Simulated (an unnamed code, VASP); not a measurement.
# MoS2: VASP beside the unnamed code, part 2 of 2

One calculation is typed for both programs; each brings its own data sets. How far apart do they land? The cell is taken from a series of runs on this material, whose earlier steps may have relaxed, scaled, displaced or heated it; both programs get it as it stands.

VASP 6.6.1 and the unnamed code.

So far: The structure; the unnamed code: zone-centre phonons, PBEsol with D3(BJ).

### 3. VASP: zone-centre phonons, PBEsol with D3(BJ)

Level of this step: PBEsol with D3(BJ), no spin polarisation; plane waves and PAW (S, Mo_sv) (VASP).

The same cell, functional and mesh now go to VASP, with its own data sets.

Lines of VASP's logs that name or quote its potential files are left out.

Input file INCAR:

```
SYSTEM = MoS2
PREC = Accurate
ENCUT = 500
EDIFF = 1E-08
NELM = 120
ISMEAR = 0
SIGMA = 0.01
LREAL = .FALSE.
ALGO = Normal
GGA = PS
IVDW = 12
NBANDS = 32
LASPH = .TRUE.
LORBIT = 11
LWAVE = .FALSE.
LCHARG = .FALSE.
ISIF = 2
IBRION = 6
NFREE = 2
POTIM = 0.015
NSW = 1
GGA_COMPAT = .FALSE.
EFERMI = MIDGAP
KPAR = 2
```

Input file POSCAR:

```
MoS2
1.0
    3.1032196212      0.0000000000      0.0000000000
   -1.5516098106      2.6874670255      0.0000000000
    0.0000000000      0.0000000000     11.6360082351
S Mo
4 2
Direct
    0.3333333334      0.6666666668      0.6155972380
    0.6666666668      0.3333333334      0.1155972380
    0.3333333334      0.6666666668      0.8844027620
    0.6666666668      0.3333333334      0.3844027620
    0.3333333334      0.6666666668      0.2500000000
    0.6666666668      0.3333333334      0.7500000000
```

Input file KPOINTS:

```
Automatic mesh
0
Gamma
15 15 4
0 0 0
```

Potentials, in the order of the species: S and Mo_sv (PBE family, release 64).

Command:

```bash
mpirun -np 2 vasp_std
```

Numbers of over 12 decimals in the logs are rounded to 6 here.

What it wrote:

```text
[banner, memory and clock lines left out]
running    2 mpi-ranks, on    1 nodes
 distrk:  each k-point on    1 cores,    2 groups
 distr:  one band on    1 cores,    1 groups

 POSCAR found type information on POSCAR S Mo
 POSCAR found :  2 types and       6 ions
|                                                                             |
|               ----> ADVICE to this user running VASP <----                  |
|                                                                             |
|     You enforced a specific xc type in the INCAR file but a different       |
|     [... a line on the potential file left out ...]
|     I HOPE YOU KNOW WHAT YOU ARE DOING!                                     |
|                                                                             |

 LDA part: xc-table for (Slater+PW92), standard interpolation
 POSCAR, INCAR and KPOINTS ok, starting setup
 FFT: planning ... GRIDC
 FFT: planning ... GRID_SOFT
 FFT: planning ... GRID
 WAVECAR not read
 entering main loop
       N       E                     dE             d eps       ncg     rms          rms(c)
DAV:   1     0.440268460856E+03    0.44027E+03   -0.29285E+04  5712   0.152E+03
DAV:   2    -0.265212550583E+02   -0.46679E+03   -0.45514E+03  6344   0.394E+02
DAV:   3    -0.490819593894E+02   -0.22561E+02   -0.22370E+02  6624   0.776E+01
DAV:   4    -0.495083466121E+02   -0.42639E+00   -0.42506E+00  6232   0.108E+01
DAV:   5    -0.495192516469E+02   -0.10905E-01   -0.10899E-01  6592   0.158E+00    0.386E+01
DAV:   6    -0.474250265037E+02    0.20942E+01   -0.16215E+01  5744   0.230E+01    0.134E+01
DAV:   7    -0.471341517226E+02    0.29087E+00   -0.76293E+00  5720   0.145E+01    0.874E+00
DAV:   8    -0.467735213607E+02    0.36063E+00   -0.14470E+00  6200   0.688E+00    0.331E+00
DAV:   9    -0.467845042143E+02   -0.10983E-01   -0.14360E-01  6896   0.182E+00    0.144E+00
DAV:  10    -0.467753803441E+02    0.91239E-02   -0.57549E-02  6160   0.141E+00    0.307E-01
DAV:  11    -0.467753274466E+02    0.52898E-04   -0.27342E-03  6520   0.294E-01    0.191E-01
DAV:  12    -0.467752717433E+02    0.55703E-04   -0.23169E-04  6136   0.792E-02    0.109E-01
DAV:  13    -0.467752580860E+02    0.13657E-04   -0.19840E-04  6744   0.718E-02    0.260E-02
DAV:  14    -0.467752580982E+02   -0.12127E-07   -0.21536E-05  6112   0.271E-02    0.307E-02
DAV:  15    -0.467752576726E+02    0.42558E-06   -0.16625E-06  6392   0.796E-03    0.103E-02
DAV:  16    -0.467752572893E+02    0.38330E-06   -0.10546E-06  6168   0.599E-03    0.200E-03
DAV:  17    -0.467752573337E+02   -0.44411E-07   -0.98532E-08  6224   0.146E-03    0.821E-04
DAV:  18    -0.467752573294E+02    0.42619E-08   -0.23889E-08  4808   0.815E-04
   1 F= -.49215888E+02 E0= -.49215888E+02  d E =0.000000E+00
[... from here on, the cycles between the ionic steps are left out ...]
   2 F= -.49214710E+02 E0= -.49214710E+02  d E =0.000000E+00
   3 F= -.49214710E+02 E0= -.49214710E+02  d E =0.000000E+00
   4 F= -.49213873E+02 E0= -.49213873E+02  d E =0.000000E+00
   5 F= -.49213741E+02 E0= -.49213741E+02  d E =0.000000E+00
   6 F= -.49213442E+02 E0= -.49213442E+02  d E =0.000000E+00
   7 F= -.49213442E+02 E0= -.49213442E+02  d E =0.000000E+00
   8 F= -.49212271E+02 E0= -.49212271E+02  d E =0.000000E+00
 Finite differences progress:
  Degree of freedom:   4/  4
  Displacement:        1/  2
  Total:               7/  8
 bond charge predicted
       N       E                     dE             d eps       ncg     rms          rms(c)
DAV:   1    -0.467587166355E+02    0.12920E-01   -0.56515E+00  6400   0.163E+01    0.613E-01
DAV:   2    -0.467721392539E+02   -0.13423E-01   -0.14667E-01  7696   0.245E+00    0.172E-01
DAV:   3    -0.467716406170E+02    0.49864E-03   -0.24230E-03  8112   0.313E-01    0.907E-02
DAV:   4    -0.467716396448E+02    0.97223E-06   -0.90743E-04  7880   0.155E-01    0.557E-02
DAV:   5    -0.467716361603E+02    0.34845E-05   -0.58453E-05  7936   0.468E-02    0.393E-02
DAV:   6    -0.467716369859E+02   -0.82561E-06   -0.93594E-06  8000   0.217E-02    0.184E-02
DAV:   7    -0.467716362751E+02    0.71082E-06   -0.35528E-06  8040   0.111E-02    0.608E-03
DAV:   8    -0.467716361373E+02    0.13782E-06   -0.17173E-06  7768   0.740E-03    0.173E-03
DAV:   9    -0.467716361548E+02   -0.17524E-07   -0.96261E-08  7488   0.187E-03    0.109E-03
DAV:  10    -0.467716361593E+02   -0.44347E-08   -0.58863E-09  4576   0.432E-04
   9 F= -.49212271E+02 E0= -.49212271E+02  d E =0.000000E+00
 Finite differences progress:
  Degree of freedom:   4/  4
  Displacement:        2/  2
  Total:               8/  8
```

Parts of OUTCAR (step 3):

```text
ion  position               nearest neighbor table
   1  0.333  0.667  0.616-   6 2.38   6 2.38   6 2.38
   2  0.667  0.333  0.116-   5 2.38   5 2.38   5 2.38
   3  0.333  0.667  0.884-   6 2.38   6 2.38   6 2.38
   4  0.667  0.333  0.384-   5 2.38   5 2.38   5 2.38
   5  0.333  0.667  0.250-   2 2.38   4 2.38   2 2.38   4 2.38   2 2.38   4 2.38
   6  0.667  0.333  0.750-   1 2.38   3 2.38   1 2.38   3 2.38   1 2.38   3 2.38

  LATTYP: Found a hexagonal cell.
 ALAT       =     3.1032196212
 C/A-ratio  =     3.7496566971

 Subroutine GETGRP returns: Found 24 space group operations
 (whereof 12 operations were pure point group operations)

The static configuration has the point symmetry D_3d.
 The point group associated with its full space group is D_6h.

 Found     81 irreducible k-points:

   k-points           NKPTS =     81   k-points in BZ     NKDIM =     81   number of bands    NBANDS=     32

   dimension x,y,z NGX =    24 NGY =   24 NGZ =   90
   dimension x,y,z NGXF=    48 NGYF=   48 NGZF=  180

   ENCUT  =  500.0 eV  36.75 Ry    6.06 a.u.   5.66  5.66 21.22*2*pi/ulx,y,z

   NELECT =      52.0000    total number of electrons

 k-points in reciprocal lattice and weights: Automatic mesh
   0.00000000  0.00000000  0.00000000       0.001
   0.06666667  0.00000000  0.00000000       0.007
   0.13333333 -0.00000000  0.00000000       0.007
   0.20000000 -0.00000000  0.00000000       0.007
   0.26666667 -0.00000000  0.00000000       0.007
   0.33333333 -0.00000000  0.00000000       0.007
   0.40000000 -0.00000000  0.00000000       0.007
   0.46666667 -0.00000000  0.00000000       0.007
   0.06666667  0.06666667  0.00000000       0.007
[...]
-----------------------------------------------------------------------------------
    total drift:                               -0.000000     -0.000002     -0.000192

  FREE ENERGIE OF THE ION-ELECTRON SYSTEM (eV)
  ---------------------------------------------------
  free  energy   TOTEN  =       -49.2122707755 eV

  energy  without entropy=      -49.2122707755  energy(sigma->0) =      -49.21227078

 Eigenvectors and eigenvalues of the dynamical matrix
 ----------------------------------------------------

   1 f  =   14.414251 THz    90.567410 2PiTHz  480.807658 cm-1    59.612525 meV
             X         Y         Z           dx          dy          dz
      0.000000  1.791645  7.163095     0.000000    0.000000    0.393462
      1.551610  0.895822  1.345090     0.000000    0.000000   -0.393462
      0.000000  1.791645 10.290918     0.000000    0.000000    0.393462
      1.551610  0.895822  4.472914     0.000000    0.000000   -0.393462
      0.000000  1.791645  2.909002    -0.000000   -0.000000    0.436319
      1.551610  0.895822  8.727006    -0.000000   -0.000000   -0.436319

   2 f  =   14.203791 THz    89.245052 2PiTHz  473.787474 cm-1    58.742134 meV
             X         Y         Z           dx          dy          dz
      0.000000  1.791645  7.163095     0.000000   -0.000000   -0.387110
      1.551610  0.895822  1.345090     0.000000   -0.000000   -0.387110
      0.000000  1.791645 10.290918     0.000000   -0.000000   -0.387110
      1.551610  0.895822  4.472914     0.000000   -0.000000   -0.387110
      0.000000  1.791645  2.909002    -0.000000    0.000000    0.447540
      1.551610  0.895822  8.727006    -0.000000    0.000000    0.447540

   3 f  =   12.674789 THz    79.638045 2PiTHz  422.785438 cm-1    52.418690 meV
             X         Y         Z           dx          dy          dz
      0.000000  1.791645  7.163095    -0.000000    0.000000    0.500000
      1.551610  0.895822  1.345090     0.000000    0.000000    0.500000
      0.000000  1.791645 10.290918    -0.000000    0.000000   -0.500000
      1.551610  0.895822  4.472914     0.000000    0.000000   -0.500000
      0.000000  1.791645  2.909002    -0.000000   -0.000000    0.000000
      1.551610  0.895822  8.727006     0.000000   -0.000000    0.000000

   4 f  =   12.301628 THz    77.293408 2PiTHz  410.338142 cm-1    50.875423 meV
             X         Y         Z           dx          dy          dz
      0.000000  1.791645  7.163095     0.000000   -0.000000    0.500000
      1.551610  0.895822  1.345090     0.000000   -0.000000   -0.500000
      0.000000  1.791645 10.290918     0.000000   -0.000000   -0.500000
      1.551610  0.895822  4.472914     0.000000   -0.000000    0.500000
      0.000000  1.791645  2.909002    -0.000000    0.000000   -0.000000
      1.551610  0.895822  8.727006    -0.000000    0.000000    0.000000

   5 f  =   11.736745 THz    73.744145 2PiTHz  391.495677 cm-1    48.539256 meV
             X         Y         Z           dx          dy          dz
      0.000000  1.791645  7.163095    -0.000006    0.387045    0.000000
      1.551610  0.895822  1.345090    -0.000006    0.387045   -0.000000
      0.000000  1.791645 10.290918    -0.000006    0.387045   -0.000000
      1.551610  0.895822  4.472914    -0.000006    0.387045    0.000000
      0.000000  1.791645  2.909002     0.000007   -0.447653   -0.000000
      1.551610  0.895822  8.727006     0.000007   -0.447653    0.000000

   6 f  =   11.736745 THz    73.744145 2PiTHz  391.495677 cm-1    48.539256 meV
             X         Y         Z           dx          dy          dz
      0.000000  1.791645  7.163095     0.387045    0.000006   -0.000000
      1.551610  0.895822  1.345090     0.387045    0.000006    0.000000
      0.000000  1.791645 10.290918     0.387045    0.000006    0.000000
      1.551610  0.895822  4.472914     0.387045    0.000006   -0.000000
      0.000000  1.791645  2.909002    -0.447653   -0.000007   -0.000000
      1.551610  0.895822  8.727006    -0.447653   -0.000007   -0.000000

   7 f  =   11.706396 THz    73.553452 2PiTHz  390.483323 cm-1    48.413740 meV
             X         Y         Z           dx          dy          dz
      0.000000  1.791645  7.163095    -0.000000   -0.388577   -0.000000
      1.551610  0.895822  1.345090     0.000000    0.388577    0.000000
      0.000000  1.791645 10.290918    -0.000000   -0.388577    0.000000
      1.551610  0.895822  4.472914     0.000000    0.388577   -0.000000
      0.000000  1.791645  2.909002    -0.000000   -0.444991    0.000000
      1.551610  0.895822  8.727006     0.000000    0.444991   -0.000000

   8 f  =   11.706396 THz    73.553452 2PiTHz  390.483323 cm-1    48.413740 meV
             X         Y         Z           dx          dy          dz
      0.000000  1.791645  7.163095     0.388577   -0.000000   -0.000000
      1.551610  0.895822  1.345090    -0.388577    0.000000    0.000000
      0.000000  1.791645 10.290918     0.388577   -0.000000    0.000000
      1.551610  0.895822  4.472914    -0.388577    0.000000   -0.000000
      0.000000  1.791645  2.909002     0.444991   -0.000000   -0.000000
      1.551610  0.895822  8.727006    -0.444991    0.000000    0.000000

   9 f  =    8.835607 THz    55.515754 2PiTHz  294.724115 cm-1    36.541117 meV
             X         Y         Z           dx          dy          dz
      0.000000  1.791645  7.163095    -0.000010    0.500000   -0.000000
      1.551610  0.895822  1.345090    -0.000010    0.500000    0.000000
      0.000000  1.791645 10.290918     0.000010   -0.500000    0.000000
      1.551610  0.895822  4.472914     0.000010   -0.500000   -0.000000
      0.000000  1.791645  2.909002     0.000000   -0.000000   -0.000000
      1.551610  0.895822  8.727006    -0.000000    0.000000   -0.000000

  10 f  =    8.835607 THz    55.515754 2PiTHz  294.724115 cm-1    36.541117 meV
             X         Y         Z           dx          dy          dz
      0.000000  1.791645  7.163095     0.500000    0.000010    0.000000
      1.551610  0.895822  1.345090     0.500000    0.000010   -0.000000
      0.000000  1.791645 10.290918    -0.500000   -0.000010   -0.000000
      1.551610  0.895822  4.472914    -0.500000   -0.000010    0.000000
      0.000000  1.791645  2.909002     0.000000   -0.000000    0.000000
      1.551610  0.895822  8.727006     0.000000    0.000000    0.000000

  11 f  =    8.669623 THz    54.472845 2PiTHz  289.187481 cm-1    35.854662 meV
             X         Y         Z           dx          dy          dz
      0.000000  1.791645  7.163095    -0.000004    0.500000    0.000000
      1.551610  0.895822  1.345090     0.000004   -0.500000   -0.000000
      0.000000  1.791645 10.290918     0.000004   -0.500000   -0.000000
      1.551610  0.895822  4.472914    -0.000004    0.500000    0.000000
      0.000000  1.791645  2.909002    -0.000000   -0.000000    0.000000
      1.551610  0.895822  8.727006    -0.000000   -0.000000    0.000000

  12 f  =    8.669623 THz    54.472845 2PiTHz  289.187481 cm-1    35.854662 meV
             X         Y         Z           dx          dy          dz
      0.000000  1.791645  7.163095    -0.500000   -0.000004   -0.000000
      1.551610  0.895822  1.345090     0.500000    0.000004    0.000000
      0.000000  1.791645 10.290918     0.500000    0.000004    0.000000
      1.551610  0.895822  4.472914    -0.500000   -0.000004   -0.000000
      0.000000  1.791645  2.909002    -0.000000   -0.000000    0.000000
      1.551610  0.895822  8.727006    -0.000000   -0.000000    0.000000

  13 f  =    2.522326 THz    15.848244 2PiTHz   84.135749 cm-1    10.431499 meV
             X         Y         Z           dx          dy          dz
      0.000000  1.791645  7.163095     0.000000    0.000000   -0.308524
      1.551610  0.895822  1.345090    -0.000000   -0.000000    0.308524
      0.000000  1.791645 10.290918     0.000000    0.000000   -0.308524
      1.551610  0.895822  4.472914    -0.000000   -0.000000    0.308524
      0.000000  1.791645  2.909002    -0.000000   -0.000000    0.556440
      1.551610  0.895822  8.727006     0.000000    0.000000   -0.556440
    [... 42 further lines ...]
      1.551610  0.895822  4.472914    -0.255198    0.187271    0.000000
      0.000000  1.791645  2.909002    -0.441294    0.323832    0.000000
      1.551610  0.895822  8.727006    -0.441294    0.323832    0.000000

 ELASTIC MODULI CONTR FROM IONIC RELAXATION (kBar)
 Direction    XX          YY          ZZ          XY          YZ          ZX
 --------------------------------------------------------------------------------
 XX        -460.2243   -279.0754   -957.3744      0.0000      0.0000     -0.0000
 YY        -279.0754   -460.2243   -957.3744      0.0000      0.0000     -0.0000
 ZZ        -957.3744   -957.3744  -2479.5513      0.0000     -0.0000     -0.0000
 XY           0.0000      0.0000      0.0000    -90.5744     -0.0000      0.0000
 YZ          -0.0000      0.0000     -0.0000     -0.0000  -1360.5915      0.0000
 ZX          -0.0000     -0.0000     -0.0000      0.0000      0.0000  -1360.5910
 --------------------------------------------------------------------------------

 total charge
# of ion       s       p       d       tot
------------------------------------------
    1        1.361   2.332   0.000   3.693
    2        1.361   2.332   0.000   3.693
    3        1.361   2.332   0.000   3.693
    4        1.361   2.332   0.000   3.693
    5        2.306   6.240   4.035  12.582
    6        2.306   6.240   4.035  12.582
--------------------------------------------------
tot         10.055  21.810   8.071  39.935
```

CONTCAR:

```
MoS2
   1.00000000000000
     3.1032196212000001    0.0000000000000000    0.0000000000000000
    -1.5516098106000000    2.6874670255000002    0.0000000000000000
     0.0000000000000000    0.0000000000000000   11.6360082351000003
  S               Mo
     4     2
Direct
     0.3333333333999988    0.6666666667999976    0.6155972379999994
     0.6666666667999976    0.3333333333999988    0.1155972379999994
     0.3333333333999988    0.6666666667999976    0.8844027620000006
     0.6666666667999976    0.3333333333999988    0.3844027620000006
     0.3333333333999988    0.6666666667999976    0.2487108981278690
     0.6666666667999976    0.3333333333999988    0.7500000000000000
```

The last energy, forces, stress and levels in OUTCAR belong to the last displaced cell, not to the cell of POSCAR.

Levels, forces or a CONTCAR printed for this step are those of its last displaced cell, not of the structure at rest.

### 4. Comparison

Known differences besides the potentials themselves: fixed occupations in the unnamed code, narrow Gaussian smearing in VASP; the cutoff is 420 eV in the unnamed code and 500 eV in VASP; the unnamed code makes its cores anew for this functional, VASP keeps those of its PBE data sets; the unnamed code takes the dispersion share of the force constants at frozen C6 weights, VASP differentiates the full forces; VASP uses finite displacements, the unnamed code perturbation theory. Total energies have different zeros and are not compared.

Both answers:

| quantity | unnamed code | VASP | difference |
| --- | --- | --- | --- |
| optical mode 1 to 2 (cm⁻¹) | 48.6 | 48.8 | -0.2 |
| optical mode 3 (cm⁻¹) | 83.5 | 84.1 | -0.71 % |
| optical mode 4 to 5 (cm⁻¹) | 289.6 | 289.2 | +0.14 % |
| optical mode 6 to 7 (cm⁻¹) | 295.0 | 294.7 | +0.10 % |
| optical mode 8 to 9 (cm⁻¹) | 390.8 | 390.5 | +0.07 % |
| optical mode 10 to 11 (cm⁻¹) | 391.8 | 391.5 | +0.08 % |
| optical mode 12 (cm⁻¹) | 410.9 | 410.3 | +0.13 % |
| optical mode 13 (cm⁻¹) | 423.0 | 422.8 | +0.06 % |
| optical mode 14 (cm⁻¹) | 473.6 | 473.8 | -0.03 % |
| optical mode 15 (cm⁻¹) | 480.8 | 480.8 | -0.01 % |

Modes are paired by rising frequency, not by their patterns, so a pair may set unlike modes beside each other; they are those without the splitting of longitudinal modes.

### 5. Results

```yaml
r_m_s_difference_of_the_optical_zone_centre_modes_each_program_s_sorted_by_frequency_zone_centre_phonons_pbesol_with_d3_bj: 0.33 cm⁻¹
difference_in_optical_mode_3_zone_centre_phonons_pbesol_with_d3_bj: -0.7 %
```

The r.m.s. difference of the optical zone-centre modes, each program's sorted by frequency is 0.33 cm⁻¹ (zone-centre phonons, PBEsol with D3(BJ)). Among the rows given in per cent, the largest difference of the zone-centre phonons, PBEsol with D3(BJ) pair is in optical mode 3, -0.7 %. Such differences can come from data sets, numerical settings and the points named under the comparisons, not from the functional's error against experiment.

[Lines on the potential files, build, host, timing and source positions are cut from VASP's logs without a mark.]

[Logs are printed without paths, hosts, clocks, repeated set-up lines and the standing remarks that a program may print on its own settings, such as how far it seeks lower states.]

[Hosts, paths, dates, database ids (printed as entryN), source tags and the programs' standing remarks are cut or masked in the printed files.]

[VASP runs that did not converge can be left out without a line of their own.]
